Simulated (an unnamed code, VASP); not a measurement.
## Cross-check of Pb (fcc) between VASP and the unnamed code

One calculation is typed for both programs; each brings its own data sets. How far apart do they land? The cell is taken from a series of runs on this material, whose earlier steps may have relaxed, scaled, displaced or heated it; both programs get it as it stands.

Program: the unnamed code. Level of theory: plane waves, with VASP 6.6.1 beside it; B3LYP. Results are calculated unless marked as measured.

## (1) The structure

It takes space group Fm-3m (No. 225, cubic). The conventional cell has a = 4.932 Å, b = 4.932 Å, c = 4.932 Å, α = 90.00°, β = 90.00°, γ = 90.00°. Pb has 12 Pb at 3.49 Å nearest.

## (2) the unnamed code: single point, B3LYP

The unnamed code runs on its default PAW (the set named soft_2) files.

A single point takes one fixed geometry, so differences don't come from the geometry; what else differs is listed under the comparison.

input.yaml

```yaml
crystal:
  lattice:
    - [0.0, 2.4662443818, 2.4662443818]
    - [2.4662443818, 0.0, 2.4662443818]
    - [2.4662443818, 2.4662443818, 0.0]
  atoms:
    - { symbol: Pb, position: [0.0, 0.0, 0.0] }
basis:
  ecutwfc: 420
  xc_grid: 2
hamiltonian:
  xc: b3lyp
kpoints:
  mp_grid: { grid: [8, 8, 8] }
scf:
  occupations: { method: fermi_dirac, width: 0.05 }
  max_iter: 150
output:
  forces: true
  stress: true
checkpoint:
  write: "../Pb.b3lyp.run"
  compress: false
  write_wavefunctions: false
  write_every: 100000
```

The run is started by

```bash
dft run input.yaml --threads 8 --pin off --max-ram 13189MiB --backend cpu --events-out ev --progress --plain --runs-dir out
```

Numbers of over 12 decimals in the logs are rounded to 6 here.

Output:

```text
Warning: output.stress: scf.convergence.dr2_threshold = 1e-7 eV (the SCF's general default) is looser than the 1e-10 eV advised for a printed stress (1e-10 eV for each atom of the cell: 1). What an SCF threshold leaves in a stress goes as its square root, and in the free energy as the threshold itself, and one threshold admits the most on a small cell: [figures from the program's tests cut] Set scf.convergence.dr2_threshold to 1e-10 eV or tighter. The threshold is an SCF's pass mark: one that does not reach it within its budget of iterations ends unconverged, or closes short of it on a stop that the run arms, and scf.convergence.dr2_threshold's page says what that costs each kind of run
Warning: output.stress: scf.exx.energy_threshold = 1e-6 eV is looser than the 1e-8 eV advised for a stress under a hybrid functional (1e-8 eV for each atom of the cell: 1). Every SCF of the exchange loop can meet its threshold on dr2 while the loop round them stops early: no threshold on dr2 bounds what that leaves in the stress. Set scf.exx.energy_threshold to 1e-8 eV or tighter. The threshold is the loop's pass mark: a loop that does not reach it within its budget of cycles ends unconverged, and scf.exx.energy_threshold's page has the law
Engine: dft, aarch64-unknown-linux-gnu
Pseudopotentials: kind: paw
Pseudopotential: Pb, paw, valence charge 14, recommended cutoff 420 eV (normal), Pb.paw
Functional definition: B3LYP
  parameter a0 = 0.2
  parameter ax = 0.72
  parameter ac = 0.81
  exchange = (1 - a0 - ax)*slater_x + ax*b88_x + a0*exact_x
  correlation = (1 - ac)*vwn_rpa_c + ac*lyp_c
Crystal: 1 atoms, lattice volume = 30.001 Å³
Basis set: ecut = 420 eV, 561 PW (Γ), exchange–correlation on 48×48×48 points (8 copies of the dense FFT grid, shifted against one another)
Bands: 11, of which v1, the nominal top of the filled ones, is band 7 counted from 1 (6 counted from 0)
Symmetry: 48 space group operations
Space group: Fm-3m (ITA 225), of the structure as read, at distance tolerance 3.1e-5 Å
k-points: 29 of 512
Non-local potential: Pb, projectors of the file, l = 0: 2, l = 1: 2, l = 2: 2, l = 3: 2
PAW form: soft (Blöchl's): semilocal exchange-correlation on the pseudo side does not see the compensation charge
PAW frozen core: Pb, regenerated for the run's functional, and the local potential with it (the file was generated under x = pbe(κ = 0.804, μ = 0.219515), c = pbe(β = 0.066725))
PAW one-centre angular grid: Pb, 590 points (default); XC on 64 Gauss nodes
Initial density: superposition of atomic densities (neutral atoms: chi_scale 0, normalization atom), corrected by the library's trained network
Initial wavefunctions: pseudopotential atomic-orbital guess
Functional: x = 0.1 slater + 0.9 b88, c = 0.19 vwn_rpa + 0.81 lyp, warm-up for x = 0.08 slater + 0.72 b88 + 0.2 exact, c = 0.19 vwn_rpa + 0.81 lyp
SCF iter   1: F=—  HF=-11920.850623 eV  |F-HF|=—  |Δ(HF+E_count)|=         —  Δρ=5.33e-3  dr2=6.01e-3  ethr=1.77e-3  ⟨swp⟩=11.1  Hψ=1585  notcnv=0
preconditioner: auto → none  [insulator: Δε(μ)=0.316 eV  Ē_g=20.171 eV  σ=0.050 eV  W_gap=0.92  n_scr=8 (ndim 8)  ℏωp=25.4 eV  f_vac=0.000  D(μ)=0.18/eV (n_scr^D=0)]
SCF iter   2: F=—  HF=-11920.850628 eV  |F-HF|=—  |Δ(HF+E_count)|=   4.34e-6  Δρ=2.65e-3  dr2=1.42e-3  ethr=4.29e-5  ⟨swp⟩=3.2  Hψ=654  notcnv=0  defer=28
iter 3 solved again at ethr=9.98e-8 eV; its pass at ethr=1.02e-5 eV (dr2=1.40e-5 eV) is discarded
SCF iter   3: F=—  HF=-11920.850744 eV  |F-HF|=—  |Δ(HF+E_count)|=   1.16e-4  Δρ=2.81e-4  dr2=1.09e-5  ethr=9.98e-8  ⟨swp⟩=4.1  Hψ=1437  notcnv=0  defer=4
eigensolver tolerance schedule: the retry pair's looser diagonalisation over-reported the residual by 0.28 of it (diagonalisation noise at 0.28 of the residual, at the tolerance the schedule requests for it); recorded, not acted on — ethr = c·dr2/N_el stays at c = 1.0e-1
SCF iter   4: F=—  HF=-11920.850741 eV  |F-HF|=—  |Δ(HF+E_count)|=   2.19e-6  Δρ=1.01e-4  dr2=9.62e-7  ethr=7.80e-8  ⟨swp⟩=3.0  Hψ=621  notcnv=0  defer=1
SCF iter   5: F=—  HF=-11920.850743 eV  |F-HF|=—  |Δ(HF+E_count)|=   1.89e-6  Δρ=1.29e-5  dr2=2.17e-8  ethr=6.87e-9  ⟨swp⟩=4.0  Hψ=644  notcnv=0  defer=1
SCF iter   6: F=-11920.850743 eV  HF=-11920.850743 eV  |F-HF|=2.78e-10  |Δ(HF+E_count)|=   5.37e-9  Δρ=1.20e-6  dr2=2.56e-10  ethr=1.55e-10  ⟨swp⟩=3.8  Hψ=708  notcnv=0  defer=1
SCF 1 converged in 6 iterations: F = -11920.850743 eV  dr2 = 2.56e-10
  greatest PAW one-centre occupation: 0.979 electrons in one spin orbital (limit 2), on the Pb atom at site 0 (counted from 0), in its partial waves of l = 2
Initial density: handed on by an earlier stage of this run
Initial wavefunctions: those handed on with the density
Functional: x = 0.08 slater + 0.72 b88 + 0.2 exact, c = 0.19 vwn_rpa + 0.81 lyp
Frozen-core exchange: fock
iter 1 solved again at ethr=3.49e-5 eV; its pass at ethr=1.00e-1 eV (dr2=4.89e-3 eV) is discarded
SCF iter   1: F=—  HF=-11921.428134 eV  |F-HF|=—  |Δ(HF+E_count)|=         —  Δρ=5.10e-3  dr2=4.99e-3  ethr=3.49e-5  ⟨swp⟩=4.7  Hψ=1751  notcnv=0
preconditioner: auto → none  [insulator: Δε(μ)=0.592 eV  Ē_g=22.434 eV  σ=0.050 eV  W_gap=0.97  n_scr=8 (ndim 8)  ℏωp=25.4 eV  f_vac=0.000  D(μ)=0.08/eV (n_scr^D=0)]
SCF iter   2: F=—  HF=-11921.426797 eV  |F-HF|=—  |Δ(HF+E_count)|=   1.34e-3  Δρ=1.40e-3  dr2=3.96e-4  ethr=3.24e-5  ⟨swp⟩=3.0  Hψ=624  notcnv=0
SCF iter   3: F=—  HF=-11921.428057 eV  |F-HF|=—  |Δ(HF+E_count)|=   1.26e-3  Δρ=8.22e-4  dr2=1.07e-4  ethr=2.21e-6  ⟨swp⟩=4.0  Hψ=702  notcnv=0
SCF iter   4: F=—  HF=-11921.428047 eV  |F-HF|=—  |Δ(HF+E_count)|=   1.07e-5  Δρ=1.93e-4  dr2=9.31e-6  ethr=7.39e-7  ⟨swp⟩=2.0  Hψ=521  notcnv=0
SCF iter   5: F=-11921.428047 eV  HF=-11921.428047 eV  |F-HF|=8.33e-9  |Δ(HF+E_count)|=   2.56e-7  Δρ=8.50e-6  dr2=1.29e-6  ethr=4.36e-8  ⟨swp⟩=3.4  Hψ=730  notcnv=0  defer=2
SCF 2 stopped early in 5 iterations: F = -11921.428047 eV  dr2 = 1.29e-6
hybrid outer 1: dexx = +1.268e-3 eV, tail = 4.55e-6 eV
Frozen-core exchange: fock
SCF iter   1: F=—  HF=-11921.428030 eV  |F-HF|=—  |Δ(HF+E_count)|=         —  Δρ=3.04e-5  dr2=2.31e-7  ethr=1.62e-7  ⟨swp⟩=5.2  Hψ=929  notcnv=0
preconditioner: auto → none  [insulator: Δε(μ)=0.600 eV  Ē_g=22.381 eV  σ=0.050 eV  W_gap=0.97  n_scr=8 (ndim 8)  ℏωp=25.4 eV  f_vac=0.000  D(μ)=0.08/eV (n_scr^D=0)]
SCF iter   2: F=—  HF=-11921.428030 eV  |F-HF|=—  |Δ(HF+E_count)|=   2.30e-8  Δρ=4.22e-6  dr2=1.54e-8  ethr=1.47e-9  ⟨swp⟩=3.7  Hψ=609  notcnv=0
SCF iter   3: F=-11921.428030 eV  HF=-11921.428030 eV  |F-HF|=5.68e-10  |Δ(HF+E_count)|=   1.10e-7  Δρ=3.81e-6  dr2=2.19e-9  ethr=2.14e-11  ⟨swp⟩=4.9  Hψ=1073  notcnv=0  defer=2
SCF 3 converged in 3 iterations: F = -11921.428030 eV  dr2 = 2.19e-9
  Residual-converged pass: ⟨swp⟩=2.1  Hψ=492  notcnv=0  max |occ|·‖R‖ = 2.3e-6 eV (tolerance 2.4e-6 eV)  dr2=2.19e-9  dr2_onsite=7.07e-10  max |Δocc| = 9.7e-14
hybrid outer 2: dexx = +1.311e-7 eV, tail = 6.52e-9 eV, Δε = 1.63e-3 eV (about 7.27e-5 eV left of the loop's levels)
hybrid SCF converged: 2 outer / 8 inner (+6 warm-up), last move |dexx| = 1.31e-7 eV, tail = 6.52e-9 eV
Stability not checked: this state was not tested for a lower state beside it, because the functional holds exact exchange (a hybrid, or Hartree-Fock), whose exchange loop this test does not read (fock_operator; see scf.lower_state_search)
Free energy (F): -11921.428030 eV
Frozen-core exchange: fock
Harris-Foulkes:  -11921.428030 eV  (|F-HF|=5.68e-10)
Internal energy: -11921.427106 eV  (E = F + TS)
E sigma→0 (E₀):  -11921.427568 eV
Entropy (-TS):   -0.000924 eV (-0.924 meV/atom)
Fermi energy:    11.178809 eV
--- Per-component energies (eV) ---
  E_band       = -54.243231
  E_kinetic    = 289.940863
  E_local      = -1008.317919  (includes V_loc(G=0)·N_el)
  E_nonlocal   = 347.895078
  E_hartree    = 402.599799
  E_xc         = -180.056045
  E_vxc        = -107.276369  (∫ρ·V_xc dr)
  E_exx        = -29.572823  (= α·E_x^exact, valence–valence)
  E_paw        = -10432.373193  (= ΣΔE_a)
  E_vpaw       = -322.538691  (= ΣTr[D̂ρ^β])
  E_aug_tail   = 0.000052  (compensation charges beyond the density's cutoff)
  E_ewald      = -1311.710655
  E_core_change = 0.167738  (= ΣΔE_core)
  E_smearing   = -0.000924  (= −TS)
  E_closure    = -0.000000  (closes the sum)
  Σ components = -11921.428030   (vs F -11921.428030, Δ=0.00e0)
--- Forces (eV/Å), atoms counted from 1 ---
  atom   1  Pb     0.00000000     0.00000000     0.00000000
  max |Σ_I F_I| component: 1.64e-32 eV/Å
--- Stress (GPa, compression-positive) ---
        5.138373       0.000000      -0.000000
        0.000000       5.138373       0.000000
       -0.000000      -0.000000       5.138373
  P = ⅓ Tr σ = 5.1384 GPa (51.384 kbar)
--- Band table (eV; the first three rows and the last of 29) ---
  k-point 0: bands = ["-7.6923", "-7.6923", "-7.6923", "-7.5399", "-7.5399", "-1.9715", "19.5613", "19.5613", "19.5613"]
  k-point 1: bands = ["-7.6938", "-7.6709", "-7.6709", "-7.5396", "-7.5396", "-1.6422", "16.6395", "19.1940", "19.1940"]
  k-point 2: bands = ["-7.7029", "-7.6535", "-7.6535", "-7.5031", "-7.5031", "-0.6532", "12.3127", "18.4616", "18.4616"]
  k-point 28: bands = ["-7.6794", "-7.6301", "-7.6301", "-7.4901", "-7.3620", "3.7559", "9.5722", "9.5722", "11.9003"]
  guard bands above this table: 2 of the run's 11 bands. The solve was not asked for them (output.publish_guard_bands: true or output.eigenvalues: true publishes all)
```

Wall time 14 s (8 threads of Arm Neoverse N1, shared host).

The column dr2 measures how far the density is from self-consistency, as an energy; F and HF (Harris–Foulkes) agree once it is small.

The run ends at a pressure of 5.14 GPa.

## (3) VASP: single point, B3LYP

The same cell, functional (in two slightly different forms), mesh and smearing now go to VASP, with its own data sets.

Lines of VASP's logs that name or quote its potential files are left out.

The run reads the wave functions of an earlier VASP run, which isn't shown here.

INCAR

```
SYSTEM = Pb
PREC = Accurate
ENCUT = 400
EDIFF = 1E-06
NELM = 100
ISMEAR = -1
SIGMA = 0.05
LREAL = .FALSE.
ALGO = Normal
LHFCALC = .TRUE.
AEXX = 0.2
GGA = B3
AGGAX = 0.72
AGGAC = 0.81
ALDAC = 0.19
LASPH = .TRUE.
NBANDS = 13
PRECFOCK = Fast
LORBIT = 11
LWAVE = .FALSE.
LCHARG = .FALSE.
KPAR = 8
ISIF = 2
```

POSCAR

```
Pb
1.0
    0.0000000000      2.4662443818      2.4662443818
    2.4662443818      0.0000000000      2.4662443818
    2.4662443818      2.4662443818      0.0000000000
Pb
1
Direct
    0.0000000000      0.0000000000      0.0000000000
```

KPOINTS

```
Automatic mesh
0
Gamma
8 8 8
0 0 0
```

PAW data sets: Pb_d (PBE family, release 64).

The run is started by

```bash
mpirun -np 8 vasp_std
```

Output:

```text
[banner, memory and clock lines left out]
running    8 mpi-ranks, on    1 nodes
 distrk:  each k-point on    1 cores,    8 groups
 distr:  one band on    1 cores,    1 groups

 POSCAR found type information on POSCAR Pb
 POSCAR found :  1 types and       1 ions
|                                                                             |
|           W    W    AA    RRRRR   N    N  II  N    N   GGGG   !!!           |
|           W    W   A  A   R    R  NN   N  II  NN   N  G    G  !!!           |
|           W    W  A    A  R    R  N N  N  II  N N  N  G       !!!           |
|           W WW W  AAAAAA  RRRRR   N  N N  II  N  N N  G  GGG   !            |
|           WW  WW  A    A  R   R   N   NN  II  N   NN  G    G                |
|           W    W  A    A  R    R  N    N  II  N    N   GGGG   !!!           |
|                                                                             |
|     For optimal performance we recommend to set                             |
|       NCORE = 2 up to number-of-cores-per-socket                            |
|     NCORE specifies how many cores store one orbital (NPAR=cpu/NCORE).      |
|     This setting can greatly improve the performance of VASP for DFT.       |
|     The default, NCORE=1 might be grossly inefficient on modern             |
|     multi-core architectures or massively parallel machines. Do your        |
|     Unfortunately you need to use the default for GW and RPA                |
|     calculations (for HF NCORE is supported but not extensively tested      |
|     yet).                                                                   |
|                                                                             |

|                                                                             |
|               ----> ADVICE to this user running VASP <----                  |
|                                                                             |
|     You enforced a specific xc type in the INCAR file but a different       |
|     [... a line on the potential file left out ...]
|     I HOPE YOU KNOW WHAT YOU ARE DOING!                                     |
|                                                                             |

 LDA part: xc-table for (Slater(with rela. corr.)+VWN3), standard interpolation
 found WAVECAR, reading the header
 POSCAR, INCAR and KPOINTS ok, starting setup
 FFT: planning ... GRIDC
 FFT: planning ... GRID_SOFT
 FFT: planning ... GRID
 reading WAVECAR
 the WAVECAR file was read successfully
 initial charge from wavefunction
 entering main loop
       N       E                     dE             d eps       ncg     rms          rms(c)
DAV:   1    -0.367959540586E+01   -0.36796E+01   -0.13662E-01   779   0.251E+00    0.146E-01
DAV:   2    -0.368080748387E+01   -0.12121E-02   -0.23124E-03   972   0.455E-01    0.969E-02
DAV:   3    -0.368085587652E+01   -0.48393E-04   -0.10216E-04   984   0.171E-01    0.569E-02
DAV:   4    -0.368087920670E+01   -0.23330E-04   -0.19484E-05   944   0.733E-02    0.337E-02
DAV:   5    -0.368089241214E+01   -0.13205E-04   -0.74827E-06   904   0.361E-02    0.204E-02
DAV:   6    -0.368089928322E+01   -0.68711E-05   -0.27868E-06   914   0.191E-02    0.126E-02
DAV:   7    -0.368090267447E+01   -0.33912E-05   -0.10985E-06   924   0.109E-02    0.786E-03
DAV:   8    -0.368090430611E+01   -0.16316E-05   -0.41998E-07   642   0.656E-03    0.495E-03
DAV:   9    -0.368090508510E+01   -0.77900E-06   -0.22847E-07   532   0.436E-03
   1 F= -.36809051E+01 E0= -.36804516E+01  d E =-.906986E-03
```

From OUTCAR (step 3):

```text
ion  position               nearest neighbor table
   1  0.000  0.000  0.000-

  LATTYP: Found a face centered cubic cell.
 ALAT       =     4.9324887636

 Subroutine GETGRP returns: Found 48 space group operations
 (whereof 48 operations were pure point group operations)

The static configuration has the point symmetry O_h .

 Found     29 irreducible k-points:

   k-points           NKPTS =     29   k-points in BZ     NKDIM =    512   number of bands    NBANDS=     13

   dimension x,y,z NGX =    24 NGY =   24 NGZ =   24
   dimension x,y,z NGXF=    48 NGYF=   48 NGZF=   48

   ENCUT  =  400.0 eV  29.40 Ry    5.42 a.u.   5.69  5.69  5.69*2*pi/ulx,y,z

   NELECT =      14.0000    total number of electrons

 k-points in reciprocal lattice and weights: Automatic mesh
   0.00000000  0.00000000  0.00000000       0.002
   0.12500000  0.00000000  0.00000000       0.016
   0.25000000  0.00000000  0.00000000       0.016
   0.37500000  0.00000000  0.00000000       0.016
   0.50000000  0.00000000  0.00000000       0.008
   0.12500000  0.12500000  0.00000000       0.012
   0.25000000  0.12500000  0.00000000       0.047
   0.37500000  0.12500000  0.00000000       0.047
   0.50000000  0.12500000  0.00000000       0.047
[...]
-0.37500000  0.50000000  0.12500000       0.023
  -0.25000000  0.50000000  0.25000000       0.012

  exchange ACFDT corr.  =         0.00000000  see jH, gK, PRB 81, 115126

 average (electrostatic) potential at core
       1 -85.2756

 E-fermi :   7.4849

 k-point     1 :       0.0000    0.0000    0.0000
  band No.  band energies     occupation
    ...
      2     -11.3313      2.00000
      3     -11.3313      2.00000
      4     -11.1774      2.00000
      5     -11.1774      2.00000
      6      -5.6484      2.00000
      7      15.9011      0.00000
      8      15.9011      0.00000
      9      15.9011      0.00000
     10      18.5558      0.00000
     11      20.4631      0.00000
    ...

 k-point     2 :       0.1250    0.0000    0.0000
  band No.  band energies     occupation
    ...
      2     -11.3097      2.00000
      3     -11.3097      2.00000
      4     -11.1770      2.00000
      5     -11.1770      2.00000
      6      -5.3173      2.00000
      7      12.9706      0.00000
      8      15.5305      0.00000
      9      15.5305      0.00000
     10      18.0898      0.00000
     11      21.4950      0.00000
    ...

 k-point     3 :       0.2500    0.0000    0.0000
  band No.  band energies     occupation
    ...
      2     -11.2921      2.00000
      3     -11.2921      2.00000
      4     -11.1402      2.00000
      5     -11.1402      2.00000
      6      -4.3266      2.00000
      7       8.6709      0.00000
      8      14.7963      0.00000
      9      14.7963      0.00000
     10      17.7586      0.00000
     11      20.3630      0.00000
    ...

  Total        0.9888904      0.9888904      0.9888904      0.0000000      0.0000000      0.0000000
  in kB       52.8105178     52.8105178     52.8105178      0.0000000      0.0000000      0.0000000
  external PRESSURE =      52.8105178 kB  Pullay stress =       0.0000000 kB

  energy-cutoff  :      400.00
  volume of cell :       30.00
      direct lattice vectors                 reciprocal lattice vectors
     0.000000000  2.466244382  2.466244382    -0.202737411  0.202737411  0.202737411
     2.466244382  0.000000000  2.466244382     0.202737411 -0.202737411  0.202737411
     2.466244382  2.466244382  0.000000000     0.202737411  0.202737411 -0.202737411

 POSITION                                       TOTAL-FORCE (eV/Angst)
 -----------------------------------------------------------------------------------
      0.00000      0.00000      0.00000         0.000000      0.000000      0.000000
 -----------------------------------------------------------------------------------
    total drift:                                0.000000      0.000000      0.000000

  FREE ENERGIE OF THE ION-ELECTRON SYSTEM (eV)
  ---------------------------------------------------
  free  energy   TOTEN  =        -3.6809050851 eV

  energy  without entropy=       -3.6799980991  energy(sigma->0) =       -3.68045159

 total charge
# of ion       s       p       d       tot
------------------------------------------
    1        1.433   0.766   9.813  12.012

[... 3 further parts left out ...]
```

The k-mesh is coarse for a metal.

The run ends at a pressure of 5.28 GPa.

## (4) Differences

Known differences besides the potentials themselves: exact exchange at q = 0 is treated differently, which shows on coarse meshes; VASP keeps PBE cores, the unnamed code makes them for the functional; the cutoff is 420 eV in the unnamed code and 400 eV in VASP; VASP's log shows a relativistic correction to its local exchange, the unnamed code's none; VASP takes a coarser grid for exact exchange (PRECFOCK = Fast). Total energies have different zeros and are not compared.

The two programs side by side:

```
      quantity  unnamed  VASP  difference
pressure (GPa)    5.14  5.28       -0.14
```

## (5) Summary of results

| Item | Value |
| --- | --- |
| difference in pressure (single point, B3LYP) | -0.14 GPa |

The difference in pressure is -0.14 GPa (single point, B3LYP), within the 1 GPa picked in this series as the mark of a large difference. How closely two codes agree says nothing of how well the functional describes the real material.

[Lines on the potential files, build, host, timing and source positions are cut from VASP's logs without a mark.]

[Logs are printed without paths, hosts, clocks, repeated set-up lines and the standing remarks that a program may print on its own settings, such as how far it seeks lower states.]

[Hosts, paths, dates, database ids (printed as entryN), source tags and the programs' standing remarks are cut or masked in the printed files.]

[VASP runs that did not converge can be left out without a line of their own.]
